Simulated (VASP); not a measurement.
# GdFeC2 (Amm2) in VASP: single point with PBEsol+U

Aim: the single point of GdFeC2 with PBEsol+U.

Program: VASP 6.6.1. These are calculated values, not measurements. Logs are shortened: lines on timing, memory, paths and dates and some standing lists are left out, and cuts for length are marked.

## (1) The cell of the first run

Symmetry: Amm2, No. 38, orthorhombic system. Conventional cell: a = 3.696 Å, b = 4.552 Å, c = 5.985 Å, α = 90.00°, β = 90.00°, γ = 90.00°. Within 3.5 Å of Gd (site symmetry mm2) lie 8 C at 2.64 to 2.72 Å and 6 Fe at 3.00 to 3.01 Å. Within 2.6 Å of Fe (site symmetry mm2) lie 4 C at 1.94 to 1.98 Å. Within 1.9 Å of C (site symmetry m) lie 1 C at 1.40 Å. C (site symmetry m) has 1 C at 1.40 Å within 1.9 Å.

## (2) Single point, PBEsol+U, collinear spin, antiferromagnetic start

The input, INCAR:

```
  PREC = Accurate
  ENCUT = 520
  EDIFF = 1E-6
  ISMEAR = -1
  SIGMA = 0.1
  LREAL = F
  LASPH = T
  NELM = 150
  ALGO = Normal
  ISIF = 2
  LWAVE = F
  LCHARG = F
  ISPIN = 2
  MAGMOM = 7 -7 0.9 -0.9 0 0 0 0
  LORBIT = 11
  LMAXMIX = 6
  LDAU = T
  LDAUTYPE = 2
  LDAUL = 3 -1 -1
  LDAUU = 4.8 0 0
  LDAUJ = 0 0 0
  LDAUPRINT = 1
  GGA = PS
  NBANDS = 48
  KPAR = 4
```

The input, KPOINTS:

```
Automatic mesh
0
Gamma
  10 10 5
```

The input, POSCAR:

```
GdFeC2
1.0
    3.6956926100      0.0000000000      0.0000000000
    0.0000000000      2.2762230800      2.9926712800
    0.0000000000     -4.5524461600      5.9853425600
Gd Fe C
2 2 4
Direct
    0.0000000000      0.9937042000      0.4968521000
    0.0000000000      0.9937042000      0.9968521000
    0.5000000000      0.3906825600      0.1953412800
    0.5000000000      0.3906825600      0.6953412800
    0.5000000000      0.5462020000      0.4272043750
    0.5000000000      0.5462020000      0.9272043750
    0.5000000000      0.8544087500      0.2731010000
    0.5000000000      0.8544087500      0.7731010000
```

Potentials or basis: VASP PAW PBE potentials, release 64 (Gd, Fe, C).

Command:

```bash
$ cat potpaw_PBE.64/Gd/POTCAR potpaw_PBE.64/Fe/POTCAR potpaw_PBE.64/C/POTCAR > POTCAR
$ mpirun -np 4 vasp_std > vasp.out
```

OUTCAR:

```text
PREC = Accurate
   ENCUT = 520
   EDIFF = 1E-6
   ISMEAR = -1
   LREAL = F
   LASPH = T
   NELM = 150
   ISIF = 2
   ISPIN = 2
   LORBIT = 11
   GGA = PS

 ion  position               nearest neighbor table
   1  0.000  0.994  0.497-   5 2.64   5 2.64   7 2.64   7 2.64   8 2.72   8 2.72   5 2.72   5 2.72
                             3 3.00   3 3.00   4 3.00   4 3.00   4 3.01   4 3.01
   2  0.000  0.994  0.997-   6 2.64   6 2.64   8 2.64   8 2.64   7 2.72   7 2.72   6 2.72   6 2.72
                             4 3.00   4 3.00   3 3.00   3 3.00   3 3.01   3 3.01
   3  0.500  0.391  0.195-   6 1.94   7 1.94   7 1.98   5 1.98   1 3.00   1 3.00   2 3.00   2 3.00
                             2 3.01   2 3.01
   4  0.500  0.391  0.695-   5 1.94   8 1.94   8 1.98   6 1.98   2 3.00   2 3.00   1 3.00   1 3.00
                             1 3.01   1 3.01
   5  0.500  0.546  0.427-   7 1.40   4 1.94   3 1.98   1 2.64   1 2.64   1 2.72   1 2.72
   6  0.500  0.546  0.927-   8 1.40   3 1.94   4 1.98   2 2.64   2 2.64   2 2.72   2 2.72
   7  0.500  0.854  0.273-   5 1.40   3 1.94   3 1.98   1 2.64   1 2.64   2 2.72   2 2.72
   8  0.500  0.854  0.773-   6 1.40   4 1.94   4 1.98   2 2.64   2 2.64   1 2.72   1 2.72

  LATTYP: Found a simple monoclinic cell.
 ALAT       =     3.7599565024
 B/A-ratio  =     0.9829083415
 C/A-ratio  =     1.9829101482
 COS(beta)  =    -0.2349911459

  Lattice vectors:

 A1 = (   0.0000000000,   2.2762230800,   2.9926712800)
 A2 = (  -3.6956926100,   0.0000000000,   0.0000000000)
 A3 = (   0.0000000000,  -6.8286692400,   2.9926712800)

Analysis of symmetry for initial positions (statically):
=====================================================================
 Subroutine PRICEL returns following result:

  LATTYP: Found a base centered orthorhombic cell.
 ALAT       =     4.5524461600
 B/A-ratio  =     1.3147530689
 C/A-ratio  =     0.8118036941
[... 12 lines left out ...]
 Subroutine GETGRP returns: Found  2 space group operations
 (whereof  2 operations were pure point group operations)
 out of a pool of  4 trial point group operations.

The static configuration has the point symmetry C_1h.

Analysis of symmetry for dynamics (positions and initial velocities):
=====================================================================
 Subroutine PRICEL returns following result:

  LATTYP: Found a base centered orthorhombic cell.
 ALAT       =     4.5524461600
 B/A-ratio  =     1.3147530689
 C/A-ratio  =     0.8118036941
[... 12 lines left out ...]
 Subroutine GETGRP returns: Found  2 space group operations
 (whereof  2 operations were pure point group operations)
 out of a pool of  4 trial point group operations.

The dynamic configuration has the point symmetry C_1h.

Analysis of structural, dynamic, and magnetic symmetry:
=====================================================================
 Subroutine PRICEL returns following result:

  LATTYP: Found a base centered orthorhombic cell.
 ALAT       =     4.5524461600
 B/A-ratio  =     1.3147530689
 C/A-ratio  =     0.8118036941
[... 12 lines left out ...]
 Subroutine GETGRP returns: Found  2 space group operations
 (whereof  2 operations were pure point group operations)
 out of a pool of  4 trial point group operations.

The overall configuration has the point symmetry C_1h.
[... 229 lines left out ...]
 -0.0000  0.0001  0.0000  0.0000 -0.0006 -0.0000  0.9894

 occupancies and eigenvectors

  o =  0.0029  v =  0.0752  0.0000  0.7096 -0.5416  0.0000 -0.4443  0.0000  0.0000  0.0000  0.0000  0.0000  0.0000  0.0000  0.0000      0.0000  0.0000  0.0000  0.0000  0.0000  0.0000  0.0000  0.0000  0.0000  0.0000  0.0000  0.0000  0.0000  0.0000
  o =  0.0034  v = -0.1298 -0.0000 -0.6896 -0.5483  0.0000 -0.4550 -0.0000  0.0000  0.0000  0.0000  0.0000  0.0000  0.0000  0.0000      0.0000  0.0000  0.0000  0.0000  0.0000  0.0000  0.0000  0.0000  0.0000  0.0000  0.0000  0.0000  0.0000  0.0000
  o =  0.0048  v =  0.0000  0.0095 -0.0000 -0.0000 -0.5825  0.0000  0.8128  0.0000  0.0000  0.0000  0.0000  0.0000  0.0000  0.0000      0.0000  0.0000  0.0000  0.0000  0.0000  0.0000  0.0000  0.0000  0.0000  0.0000  0.0000  0.0000  0.0000  0.0000
  o =  0.0063  v =  0.1339 -0.0000 -0.0224 -0.6348 -0.0000  0.7607 -0.0000  0.0000  0.0000  0.0000  0.0000  0.0000  0.0000  0.0000      0.0000  0.0000  0.0000  0.0000  0.0000  0.0000  0.0000  0.0000  0.0000  0.0000  0.0000  0.0000  0.0000  0.0000
  o =  0.0073  v =  0.9796 -0.0000 -0.1428  0.0556 -0.0000 -0.1302 -0.0000  0.0000  0.0000  0.0000  0.0000  0.0000  0.0000  0.0000      0.0000  0.0000  0.0000  0.0000  0.0000  0.0000  0.0000  0.0000  0.0000  0.0000  0.0000  0.0000  0.0000  0.0000
  o =  0.0095  v =  0.0000  0.9904 -0.0000 -0.0000  0.1177  0.0000  0.0728  0.0000  0.0000  0.0000  0.0000  0.0000  0.0000  0.0000      0.0000  0.0000  0.0000  0.0000  0.0000  0.0000  0.0000  0.0000  0.0000  0.0000  0.0000  0.0000  0.0000  0.0000
  o =  0.0116  v =  0.0000  0.1381 -0.0000 -0.0000 -0.8042 -0.0000 -0.5780  0.0000  0.0000  0.0000  0.0000  0.0000  0.0000  0.0000      0.0000  0.0000  0.0000  0.0000  0.0000  0.0000  0.0000  0.0000  0.0000  0.0000  0.0000  0.0000  0.0000  0.0000
  o =  0.9890  v =  0.0000  0.0000  0.0000  0.0000  0.0000  0.0000  0.0000 -0.0000 -0.0714  0.0000  0.0000  0.5771  0.0000  0.8135      0.0000  0.0000  0.0000  0.0000  0.0000  0.0000  0.0000  0.0000  0.0000  0.0000  0.0000  0.0000  0.0000  0.0000
  o =  0.9895  v =  0.0000  0.0000  0.0000  0.0000  0.0000  0.0000  0.0000  0.0115  0.0000 -0.6741 -0.4802  0.0000 -0.5612  0.0000      0.0000  0.0000  0.0000  0.0000  0.0000  0.0000  0.0000  0.0000  0.0000  0.0000  0.0000  0.0000  0.0000  0.0000
  o =  0.9896  v =  0.0000  0.0000  0.0000  0.0000  0.0000  0.0000  0.0000 -0.0013  0.0000  0.7386 -0.4357  0.0000 -0.5144  0.0000      0.0000  0.0000  0.0000  0.0000  0.0000  0.0000  0.0000  0.0000  0.0000  0.0000  0.0000  0.0000  0.0000  0.0000
  o =  0.9902  v =  0.0000  0.0000  0.0000  0.0000  0.0000  0.0000  0.0000 -0.0000  0.0610  0.0000  0.0000 -0.8115  0.0000  0.5811      0.0000  0.0000  0.0000  0.0000  0.0000  0.0000  0.0000  0.0000  0.0000  0.0000  0.0000  0.0000  0.0000  0.0000
  o =  0.9913  v =  0.0000  0.0000  0.0000  0.0000  0.0000  0.0000  0.0000  0.0000 -0.9956 -0.0000  0.0000 -0.0911 -0.0000 -0.0228      0.0000  0.0000  0.0000  0.0000  0.0000  0.0000  0.0000  0.0000  0.0000  0.0000  0.0000  0.0000  0.0000  0.0000
  o =  0.9914  v =  0.0000  0.0000  0.0000  0.0000  0.0000  0.0000  0.0000  0.2776  0.0000  0.0000  0.7328  0.0000 -0.6213  0.0000      0.0000  0.0000  0.0000  0.0000  0.0000  0.0000  0.0000  0.0000  0.0000  0.0000  0.0000  0.0000  0.0000  0.0000
  o =  0.9914  v =  0.0000  0.0000  0.0000  0.0000  0.0000  0.0000  0.0000 -0.9606  0.0000 -0.0091  0.2066  0.0000 -0.1856  0.0000      0.0000  0.0000  0.0000  0.0000  0.0000  0.0000  0.0000  0.0000  0.0000  0.0000  0.0000  0.0000  0.0000  0.0000

 number of electron      67.9999987 magnetization      -0.0000000

 Free energy of the ion-electron system (eV)
  ---------------------------------------------------
  ext. energy  EPLUGINS =         0.00000000
  ---------------------------------------------------
  free energy    TOTEN  =       -82.23760307 eV

  energy without entropy =      -82.06538800  energy(sigma->0) =      -82.15149554

 E-fermi :   5.2518     XC(G=0): -12.0737

 val. band max:        5.2511362419   @ k =   0.3000   0.2000   0.4000
 cond. band min:       5.2532607853   @ k =   0.5000   0.2000   0.2000
 fundamental gap:      0.0021245434
 Fermi energy:         5.2517673842

 spin component 1

 k-point     1 :       0.0000    0.0000    0.0000
  band No.  band energies     occupation
      1     -39.5145      1.00000
      2     -36.3748      1.00000
      3     -17.0311      1.00000
      4     -16.8400      1.00000
      5     -16.8238      1.00000
      6     -14.8539      1.00000
[... 2345 lines left out ...]
     45       8.7556      0.00000
     46       8.7961      0.00000

 [... further k-points ...]

 [bands above 46 left out]

------------------------ aborting loop because EDIFF is reached ----------------------------------------

  FORCE on cell =-STRESS in cart. coord.  units (eV):
  Direction    XX          YY          ZZ          XY          YZ          ZX
  --------------------------------------------------------------------------------------
  -------------------------------------------------------------------------------------
  Total       -2.6381801     -3.6607194     -4.4261716      0.0000000      0.1214581      0.0000000
  in kB      -41.9744829    -58.2434854    -70.4221298      0.0000000      1.9324459      0.0000000
  external PRESSURE =     -56.8800327 kB  Pullay stress =       0.0000000 kB

 VOLUME and BASIS-vectors are now :
 -----------------------------------------------------------------------------
  energy-cutoff  :      520.00
  volume of cell :      100.70
      direct lattice vectors                 reciprocal lattice vectors
     3.695692610  0.000000000  0.000000000     0.270585275  0.000000000  0.000000000
     0.000000000  2.276223080  2.992671280     0.000000000  0.219662126  0.167074815
     0.000000000 -4.552446160  5.985342560     0.000000000 -0.109831063  0.083537407

 POSITION                                       TOTAL-FORCE (eV/Angst)
 -----------------------------------------------------------------------------------
      0.00000      0.00000      5.94766         0.000000     -0.007005      0.063812
      0.00000     -2.27622      8.94033         0.000000     -0.007005      0.063812
      1.84785      0.00000      2.33837         0.000000     -0.099572     -0.393376
      1.84785     -2.27622      5.33104         0.000000     -0.099572     -0.393376
      1.84785     -0.70155      4.19157        -0.000000     -0.303294      0.087212
      1.84785     -2.97777      7.18424        -0.000000     -0.303294      0.087212
      1.84785      0.70155      4.19157        -0.000000      0.409870      0.242353
      1.84785     -1.57468      7.18424        -0.000000      0.409870      0.242353
 -----------------------------------------------------------------------------------
    total drift:                               -0.000000      0.000462     -0.001207

  FREE ENERGIE OF THE ION-ELECTRON SYSTEM (eV)
  ---------------------------------------------------
  free  energy   TOTEN  =       -82.2376030706 eV

  energy  without entropy=      -82.0653880034  energy(sigma->0) =      -82.15149554

 total charge

# of ion       s       p       d       f       tot
--------------------------------------------------
    1        2.027   5.623   0.561   6.971  15.182
    2        2.027   5.623   0.561   6.971  15.182
    3        0.494   0.670   6.461   0.000   7.626
    4        0.494   0.670   6.461   0.000   7.626
    5        0.866   1.571   0.000   0.000   2.437
    6        0.866   1.571   0.000   0.000   2.437
    7        0.866   1.570   0.000   0.000   2.437
    8        0.866   1.570   0.000   0.000   2.437
--------------------------------------------------
tot          8.508  18.869  14.044  13.942  55.363

 magnetization (x)

# of ion       s       p       d       f       tot
--------------------------------------------------
    1       -0.003  -0.074   0.077   6.882   6.882
    2        0.003   0.074  -0.077  -6.882  -6.882
    3        0.013   0.007   0.947   0.000   0.967
    4       -0.013  -0.007  -0.947   0.000  -0.967
    5       -0.002  -0.016   0.000   0.000  -0.018
    6        0.002   0.016   0.000   0.000   0.018
    7       -0.000  -0.001   0.000   0.000  -0.001
    8        0.000   0.001   0.000   0.000   0.001
--------------------------------------------------
tot          0.000   0.000   0.000   0.000   0.000
```

Wall time 11 min (4 MPI ranks of Intel Xeon 6975P-C (Granite Rapids), shared host); peak memory 1.1 GiB.

What came out:

```yaml
Free_energy: -82.2376 eV
Pressure: -5.7 GPa
Largest_force: 0.476 eV/Å
Band_gap_on_the_k_mesh: zero (filled and empty bands overlap)
Net_moment: 0.00 μB per cell
Site_moments: Gd +6.88, -6.88; Fe +0.97, -0.97; C -0.02, +0.02, -0.00, +0.00 μB
Valence_electrons_inside_the_program's_atomic_spheres: Gd 15.18; Fe 7.63; C 2.44
```

Forces on the atoms (eV/Å):
```
Gd   0.000 -0.007  0.064
Gd   0.000 -0.007  0.064
Fe   0.000 -0.100 -0.393
Fe   0.000 -0.100 -0.393
C    0.000 -0.303  0.087
C    0.000 -0.303  0.087
C    0.000  0.410  0.242
C    0.000  0.410  0.242
```

Eigenvalues of the final occupation matrices:
```tsv
site	spin	trace	eigenvalues
site 1 f	1	6.93	0.99 0.99 0.99 0.99 0.99 0.99 0.99
site 1 f	2	0.05	0.00 0.00 0.00 0.01 0.01 0.01 0.01
site 2 f	1	0.05	0.00 0.00 0.00 0.01 0.01 0.01 0.01
site 2 f	2	6.93	0.99 0.99 0.99 0.99 0.99 0.99 0.99
```

Caveat: the PAW data sets were made with another functional, which shifts forces and pressure a little; spin-orbit coupling is left out, which moves the levels of the heavy elements. The state reached can hang on the start; a lower one may exist.
